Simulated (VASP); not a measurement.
# CsBi2 (Fd-3m) in VASP: further runs

The runs below take CsBi2 through single point, with PBEsol+D3(BJ), LDA.

All numbers are computed with VASP 6.6.1; they aren't measurements. Logs are shortened: lines on timing, memory, paths and dates and some standing lists are left out, and cuts for length are marked.

### 1 The cell of the first run

Symmetry: Fd-3m, No. 227, cubic system. The conventional cell has a = 9.455 Å, b = 9.455 Å, c = 9.455 Å, α = 90.00°, β = 90.00°, γ = 90.00°. Within 5.1 Å of Cs (site symmetry -43m) lie 12 Bi at 3.92 Å and 4 Cs at 4.09 Å. Within 4.4 Å of Bi (site symmetry -3m) lie 6 Bi at 3.34 Å and 6 Cs at 3.92 Å.

### 2 Single point, PBEsol+D3(BJ)

INCAR

```
SYSTEM = CsBi2
PREC = Accurate ; ENCUT = 500
EDIFF = 1E-6 ; ISMEAR = 1
SIGMA = 0.1 ; LREAL = .False.
LASPH = .True. ; NELM = 120
ALGO = Normal ; ISIF = 2
LWAVE = .False. ; LCHARG = .False.
GGA = PS ; IVDW = 12
NBANDS = 48 ; GGA_COMPAT = .False.
```

KPOINTS

```
regular mesh
0
Gamma
  4 4 4
  0 0 0
```

POSCAR

```
CsBi2
1.0
    0.0000000000      4.7274971935      4.7274971935
    4.7274971935      0.0000000000      4.7274971935
    4.7274971935      4.7274971935      0.0000000000
Cs Bi
2 4
Direct
    1.0000000000      1.0000000000      1.0000000000
    0.2500000000      0.2500000000      0.2500000000
    0.1250000000      0.6250000000      0.6250000000
    0.6250000000      0.6250000000      0.6250000000
    0.6250000000      0.1250000000      0.6250000000
    0.6250000000      0.6250000000      0.1250000000
```

Potentials or basis: VASP PAW PBE potentials, release 64 (Cs_sv, Bi_d).

On the command line:

```bash
cat potpaw_PBE.64/Cs_sv/POTCAR potpaw_PBE.64/Bi_d/POTCAR > POTCAR
mpirun -np 1 vasp_std > vasp.out
```

OUTCAR:

```text
SYSTEM = CsBi2
   PREC = Accurate
   ENCUT = 500
   EDIFF = 1E-6
   ISMEAR = 1
   LREAL = .False.
   LASPH = .True.
   NELM = 120
   ISIF = 2
   GGA = PS
   IVDW = 12
 IVDW          = 12

 ion  position               nearest neighbor table
   1  0.000  0.000  0.000-
   2  0.250  0.250  0.250-
   3  0.125  0.625  0.625-   4 3.34   6 3.34   5 3.34   4 3.34   5 3.34   6 3.34
   4  0.625  0.625  0.625-   3 3.34   5 3.34   6 3.34   6 3.34   5 3.34   3 3.34
   5  0.625  0.125  0.625-   4 3.34   6 3.34   3 3.34   4 3.34   6 3.34   3 3.34
   6  0.625  0.625  0.125-   4 3.34   3 3.34   4 3.34   5 3.34   5 3.34   3 3.34

  LATTYP: Found a face centered cubic cell.
 ALAT       =     9.4549943870

  Lattice vectors:

 A1 = (   0.0000000000,   4.7274971935,   4.7274971935)
 A2 = (   4.7274971935,   0.0000000000,   4.7274971935)
 A3 = (   4.7274971935,   4.7274971935,   0.0000000000)

Analysis of symmetry for initial positions (statically):
=====================================================================
 Subroutine PRICEL returns:
 Original cell was already a primitive cell.

 Routine SETGRP: Setting up the symmetry group for a
 face centered cubic supercell.

 Subroutine GETGRP returns: Found 48 space group operations
 (whereof 24 operations were pure point group operations)
 out of a pool of 48 trial point group operations.

The static configuration has the point symmetry T_d .
 The point group associated with its full space group is O_h .

Analysis of symmetry for dynamics (positions and initial velocities):
=====================================================================
 Subroutine PRICEL returns:
 Original cell was already a primitive cell.

 Routine SETGRP: Setting up the symmetry group for a
 face centered cubic supercell.

 Subroutine GETGRP returns: Found 48 space group operations
 (whereof 24 operations were pure point group operations)
 out of a pool of 48 trial point group operations.

The dynamic configuration has the point symmetry T_d .
 The point group associated with its full space group is O_h .

 Subroutine INISYM returns: Found 48 space group operations
 (whereof 24 operations are pure point group operations),
 and found     1 'primitive' translations

----------------------------------------------------------------------------------------

                                     Primitive cell

  volume of cell :     211.3118

  direct lattice vectors                    reciprocal lattice vectors
     0.000000000  4.727497193  4.727497193    -0.105764209  0.105764209  0.105764209
     4.727497193  0.000000000  4.727497193     0.105764209 -0.105764209  0.105764209
     4.727497193  4.727497193  0.000000000     0.105764209  0.105764209 -0.105764209

  length of vectors
     6.685690647  6.685690647  6.685690647     0.183188983  0.183188983  0.183188983

  position of ions in fractional coordinates (direct lattice)
     0.000000000  0.000000000  0.000000000
     0.250000000  0.250000000  0.250000000
     0.125000000  0.625000000  0.625000000
     0.625000000  0.625000000  0.625000000
     0.625000000  0.125000000  0.625000000
     0.625000000  0.625000000  0.125000000

  ion indices of the primitive-cell ions
   primitive index   ion index
                 1           1
                 2           2
                 3           3
                 4           4
                 5           5
                 6           6

----------------------------------------------------------------------------------------

 KPOINTS: regular mesh

Automatic generation of k-mesh.
 Grid dimensions read from file:
 generate k-points for:    4    4    4

 Generating k-lattice:

  Cartesian coordinates                     Fractional coordinates (reciprocal lattice)
    -0.026441052  0.026441052  0.026441052     0.250000000  0.000000000  0.000000000
     0.026441052 -0.026441052  0.026441052     0.000000000  0.250000000  0.000000000
     0.026441052  0.026441052 -0.026441052     0.000000000  0.000000000  0.250000000

  Length of vectors
     0.045797246  0.045797246  0.045797246

  Shift w.r.t. Gamma in fractional coordinates (k-lattice)
     0.000000000  0.000000000  0.000000000

 Subroutine IBZKPT returns following result:
 ===========================================

 Found      8 irreducible k-points:

 Following reciprocal coordinates:
            Coordinates               Weight
  0.000000  0.000000  0.000000      1.000000
  0.250000  0.000000  0.000000      8.000000
  0.500000  0.000000  0.000000      4.000000
  0.250000  0.250000  0.000000      6.000000
  0.500000  0.250000  0.000000     24.000000
 -0.250000  0.250000  0.000000     12.000000
  0.500000  0.500000  0.000000      3.000000
 -0.250000  0.500000  0.250000      6.000000
   k-points           NKPTS =      8   k-points in BZ     NKDIM =      8   number of bands    NBANDS=     48
   number of dos      NEDOS =    301   number of ions     NIONS =      6
   total plane-waves  NPLWV = 125000
   dimension x,y,z NGX =    50 NGY =   50 NGZ =   50
   dimension x,y,z NGXF=   100 NGYF=  100 NGZF=  100
   ions per type =               2   4
   NGX,Y,Z   is equivalent  to a cutoff of  12.43, 12.43, 12.43 a.u.
   NGXF,Y,Z  is equivalent  to a cutoff of  24.87, 24.87, 24.87 a.u.
 SYSTEM =  CsBi2
   PREC   = accura    normal or accurate (medium, high low for compatibility)
   ISTART =      0    job   : 0-new  1-cont  2-samecut
   ICHARG =      2    charge: 1-file 2-atom 10-const
   ISPIN  =      1    spin polarized calculation?
   LNONCOLLINEAR =      F non collinear calculations
   LSORBIT =      F    spin-orbit coupling
   LASPH  =      T    aspherical Exc in radial PAW
   ENCUT  =  500.0 eV  36.75 Ry    6.06 a.u.  12.19 12.19 12.19*2*pi/ulx,y,z
   NELM   =    120;   NELMIN=  2; NELMDL= -5     # of ELM steps
   EDIFF  = 0.1E-05   stopping-criterion for ELM
   LREAL  =      F    real-space projection
   EDIFFG = 0.1E-04   stopping-criterion for IOM
   NSW    =      0    number of steps for IOM
   IBRION =     -1    ionic relax: 0-MD 1-quasi-New 2-CG
   NFREE  =      0    steps in history (QN), initial steepest desc. (CG)
   ISIF   =      2    stress and relaxation
   ISYM   =      2    0-nonsym 1-usesym 2-fastsym
   POTIM  = 0.5000    time-step for ionic-motion
   TEBEG  =    0.0;   TEEND  =   0.0 temperature during run
   PSTRESS=    0.0 pullay stress
   NELECT =      78.0000    total number of electrons
   NUPDOWN=      -1.0000    fix difference up-down
   EMIN   =  10.00;   EMAX   =-10.00  energy-range for DOS
   EFERMI =   0.00;   METHOD = LEGACY
   ISMEAR =     1;   SIGMA  =   0.10  broadening in eV -4-tet -1-fermi 0-gaus
   EFERMI_NEDOS =   21; number of points for ismear=-14 and -15
   IALGO  =     38    algorithm
   IMIX   =      4    mixing-type and parameters
     AMIX     =   0.40;   BMIX     =  1.00
     AMIX_MAG =   1.60;   BMIX_MAG =  1.00
  volume/ion in A,a.u.               =      35.22       237.67
  Fermi-wavevector in a.u.,A,eV,Ry     =   1.174352  2.219204 18.763841  1.379103
  Thomas-Fermi vector in A             =   2.310751
   LORBIT       =      0    0 simple, 1 ext, 2 COOP (PROOUT), +10 PAW based schemes
   GGA     = PS    functional components
   LHFCALC =     F    Hartree Fock is set to
   AEXX    =    0.0000 exact exchange contribution
   IVDW    =    12    specifies the selected vdW correction
   LEPSILON=     F    determine dielectric tensor
   LRPA    =     F    only Hartree local field effects (RPA)
 non-spin polarized calculation
 Methfessel and Paxton  Order N= 1 SIGMA  =   0.10
  energy-cutoff  :      500.00
  volume of cell :      211.31
 maximum number of plane-waves:      5410
 NGX is ok and might be reduce to    50
   NGX = 25   NGY = 25   NGZ = 25

 number of electron      78.0000018 magnetization

 Free energy of the ion-electron system (eV)
  ---------------------------------------------------
  ext. energy  EPLUGINS =         0.00000000
  ---------------------------------------------------
  free energy    TOTEN  =       -21.02240536 eV

  energy without entropy =      -21.00499682  energy(sigma->0) =      -21.01660252

 E-fermi :   5.0835     XC(G=0):  -9.6922

 val. band max:        5.0636584072   @ k =   0.5000   0.5000   0.0000
 cond. band min:       5.0892751051   @ k =   0.5000   0.2500   0.0000
 fundamental gap:      0.0256166979
 Fermi energy:         5.0835367652

 k-point     1 :       0.0000    0.0000    0.0000
  band No.  band energies     occupation
      1     -17.1574      2.00000
      2     -17.0705      2.00000
      3     -17.0705      2.00000
      4     -17.0705      2.00000
      5     -17.0615      2.00000
      6     -17.0615      2.00000
[... 40 lines left out ...]
     47       9.8092      0.00000
     48       9.8092      0.00000

 k-point     2 :       0.2500    0.0000    0.0000
  band No.  band energies     occupation
      1     -17.1336      2.00000
      2     -17.0639      2.00000
      3     -17.0639      2.00000
      4     -17.0600      2.00000
      5     -17.0308      2.00000
      6     -17.0308      2.00000
[... 40 lines left out ...]
     47       9.6812      0.00000
     48       9.6812      0.00000

 k-point     3 :       0.5000    0.0000    0.0000
  band No.  band energies     occupation
      1     -17.1123      2.00000
      2     -17.0612      2.00000
      3     -17.0612      2.00000
      4     -17.0181      2.00000
      5     -16.9818      2.00000
      6     -16.9520      2.00000
[... 40 lines left out ...]
     47       9.3697      0.00000
     48       9.5159      0.00000

 k-point     4 :       0.2500    0.2500    0.0000
  band No.  band energies     occupation
      1     -17.1228      2.00000
      2     -17.0689      2.00000
      3     -17.0527      2.00000
      4     -17.0392      2.00000
      5     -17.0392      2.00000
      6     -17.0233      2.00000
[... 40 lines left out ...]
     47       9.7545      0.00000
     48       9.7545      0.00000

 k-point     5 :       0.5000    0.2500    0.0000
  band No.  band energies     occupation
      1     -17.0914      2.00000
      2     -17.0528      2.00000
      3     -17.0443      2.00000
      4     -17.0289      2.00000
      5     -16.9922      2.00000
      6     -16.9722      2.00000
[... 40 lines left out ...]
     47       9.3074      0.00000
     48       9.4188      0.00000

 k-point     6 :      -0.2500    0.2500    0.0000
  band No.  band energies     occupation
      1     -17.1029      2.00000
      2     -17.0530      2.00000
      3     -17.0527      2.00000
      4     -17.0314      2.00000
      5     -17.0229      2.00000
      6     -16.9707      2.00000
[... 40 lines left out ...]
     47       9.4528      0.00000
     48       9.5105      0.00000

 k-point     7 :       0.5000    0.5000    0.0000
  band No.  band energies     occupation
      1     -17.0747      2.00000
      2     -17.0747      2.00000
      3     -17.0028      2.00000
      4     -17.0028      2.00000
      5     -16.9831      2.00000
      6     -16.9831      2.00000
[... 40 lines left out ...]
     47       9.4297      0.00000
     48       9.4297      0.00000

 k-point     8 :      -0.2500    0.5000    0.2500
  band No.  band energies     occupation
      1     -17.0527      2.00000
      2     -17.0527      2.00000
      3     -17.0410      2.00000
      4     -17.0410      2.00000
      5     -16.9699      2.00000
      6     -16.9699      2.00000
[... 40 lines left out ...]
     47       9.1488      0.00000
     48       9.1488      0.00000

------------------------ aborting loop because EDIFF is reached ----------------------------------------

 Edisp (eV)   -2.59960

 E8    (eV) :    -1.9351

  FORCE on cell =-STRESS in cart. coord.  units (eV):
  Direction    XX          YY          ZZ          XY          YZ          ZX
  --------------------------------------------------------------------------------------
  -------------------------------------------------------------------------------------
  Total       0.02990     0.02990     0.02990    -0.00000     0.00000     0.00000
  in kB       0.22667     0.22667     0.22667    -0.00000     0.00000     0.00000
  external pressure =        0.23 kB  Pullay stress =        0.00 kB

 VOLUME and BASIS-vectors are now :
 -----------------------------------------------------------------------------
  energy-cutoff  :      500.00
  volume of cell :      211.31
      direct lattice vectors                 reciprocal lattice vectors
     0.000000000  4.727497193  4.727497193    -0.105764209  0.105764209  0.105764209
     4.727497193  0.000000000  4.727497193     0.105764209 -0.105764209  0.105764209
     4.727497193  4.727497193  0.000000000     0.105764209  0.105764209 -0.105764209

 POSITION                                       TOTAL-FORCE (eV/Angst)
 -----------------------------------------------------------------------------------
      0.00000      0.00000      0.00000        -0.000000     -0.000000     -0.000000
      2.36375      2.36375      2.36375         0.000000      0.000000      0.000000
      5.90937      3.54562      3.54562        -0.000000      0.000000     -0.000000
      5.90937      5.90937      5.90937        -0.000000      0.000000     -0.000000
      3.54562      5.90937      3.54562        -0.000000      0.000000     -0.000000
      3.54562      3.54562      5.90937        -0.000000      0.000000     -0.000000
 -----------------------------------------------------------------------------------
    total drift:                               -0.000000     -0.000000      0.000000

  FREE ENERGIE OF THE ION-ELECTRON SYSTEM (eV)
  ---------------------------------------------------
  free  energy   TOTEN  =       -23.6220016471 eV

  energy  without entropy=      -23.6045931100  energy(sigma->0) =      -23.61619880
```

Wall time 55 s (1 thread of AMD EPYC 9R45 (Zen 5), shared host); peak memory 0.33 GiB.

Results:

* Free energy: -23.6220 eV
* Pressure: 0.0 GPa
* Band gap on the k mesh: zero (bands 39 and 40 overlap by 2.64 eV)
* Dispersion energy per atom: -0.433 eV

Caveat: the PAW data sets were made with another functional, which shifts forces and pressure a little; spin-orbit coupling is left out, which moves the levels of the heavy elements.

### 3 Single point, LDA

This run uses another cell than the first one, of 36.02 Å³/atom.

INCAR

```
PREC     = Accurate       # precision mode
ENCUT    = 500            # plane-wave cutoff, eV
EDIFF    = 1E-6           # SCF threshold, eV
ISMEAR   = 1              # smearing method
SIGMA    = 0.1            # smearing width, eV
LREAL    = F              # projectors in reciprocal space
LASPH    = T              # aspherical terms in the spheres
NELM     = 120            # most SCF steps
ALGO     = Normal         # electronic algorithm
ISIF     = 2              # what is computed and relaxed
LWAVE    = F              # write WAVECAR
LCHARG   = T              # write CHGCAR
LELF     = T              # ELF
LVHAR    = T            
NBANDS   = 48             # bands
GGA_COMPAT= F
```

KPOINTS

```
regular mesh
0
Gamma
  4 4 4
```

Changes to POSCAR since step 2:

```diff
@@ -2,5 +2,5 @@
 1.0
-    0.0000000000      4.7274971935      4.7274971935
-    4.7274971935      0.0000000000      4.7274971935
-    4.7274971935      4.7274971935      0.0000000000
+    0.0000000000      4.7630747661      4.7630747661
+    4.7630747661      0.0000000000      4.7630747661
+    4.7630747661      4.7630747661      0.0000000000
 Cs Bi
```

Potentials or basis: VASP PAW LDA potentials, release 64 (Cs_sv, Bi_d).

On the command line:

```bash
cat potpaw_LDA.64/Cs_sv/POTCAR potpaw_LDA.64/Bi_d/POTCAR > POTCAR
mpirun -np 1 vasp_std > vasp.out
```

Wall time 53 s (1 thread of AMD EPYC 9R45 (Zen 5), shared host); peak memory 0.26 GiB.

It converged, with:

| Item | Value |
| --- | --- |
| Free energy | -22.4952 eV |
| Pressure | 0.1 GPa |
| Band gap on the k mesh | zero (bands 39 and 40 overlap by 2.54 eV) |

Levels at points of the mesh, in eV from the Fermi level:
```
           k point  band 34  band 35  band 36  band 37  band 38  band 39  band 40  band 41  band 42  band 43
(0.00, 0.00, 0.00)    -2.42    -2.42    -2.42    -1.94    -1.94     2.37     3.29     3.29     3.29     4.18
(0.50, 0.00, 0.00)    -1.96    -1.96    -0.86    -0.31    -0.31     0.01     0.01     0.16     2.64     3.45
(0.50, 0.50, 0.00)    -2.78    -0.31    -0.31    -0.27    -0.27    -0.18    -0.18    -0.01    -0.01     3.65
```

Caveat: spin-orbit coupling is left out, which moves the levels of the heavy elements.

The gap in the log of VASP goes by the Fermi energy; the results here count the filled bands.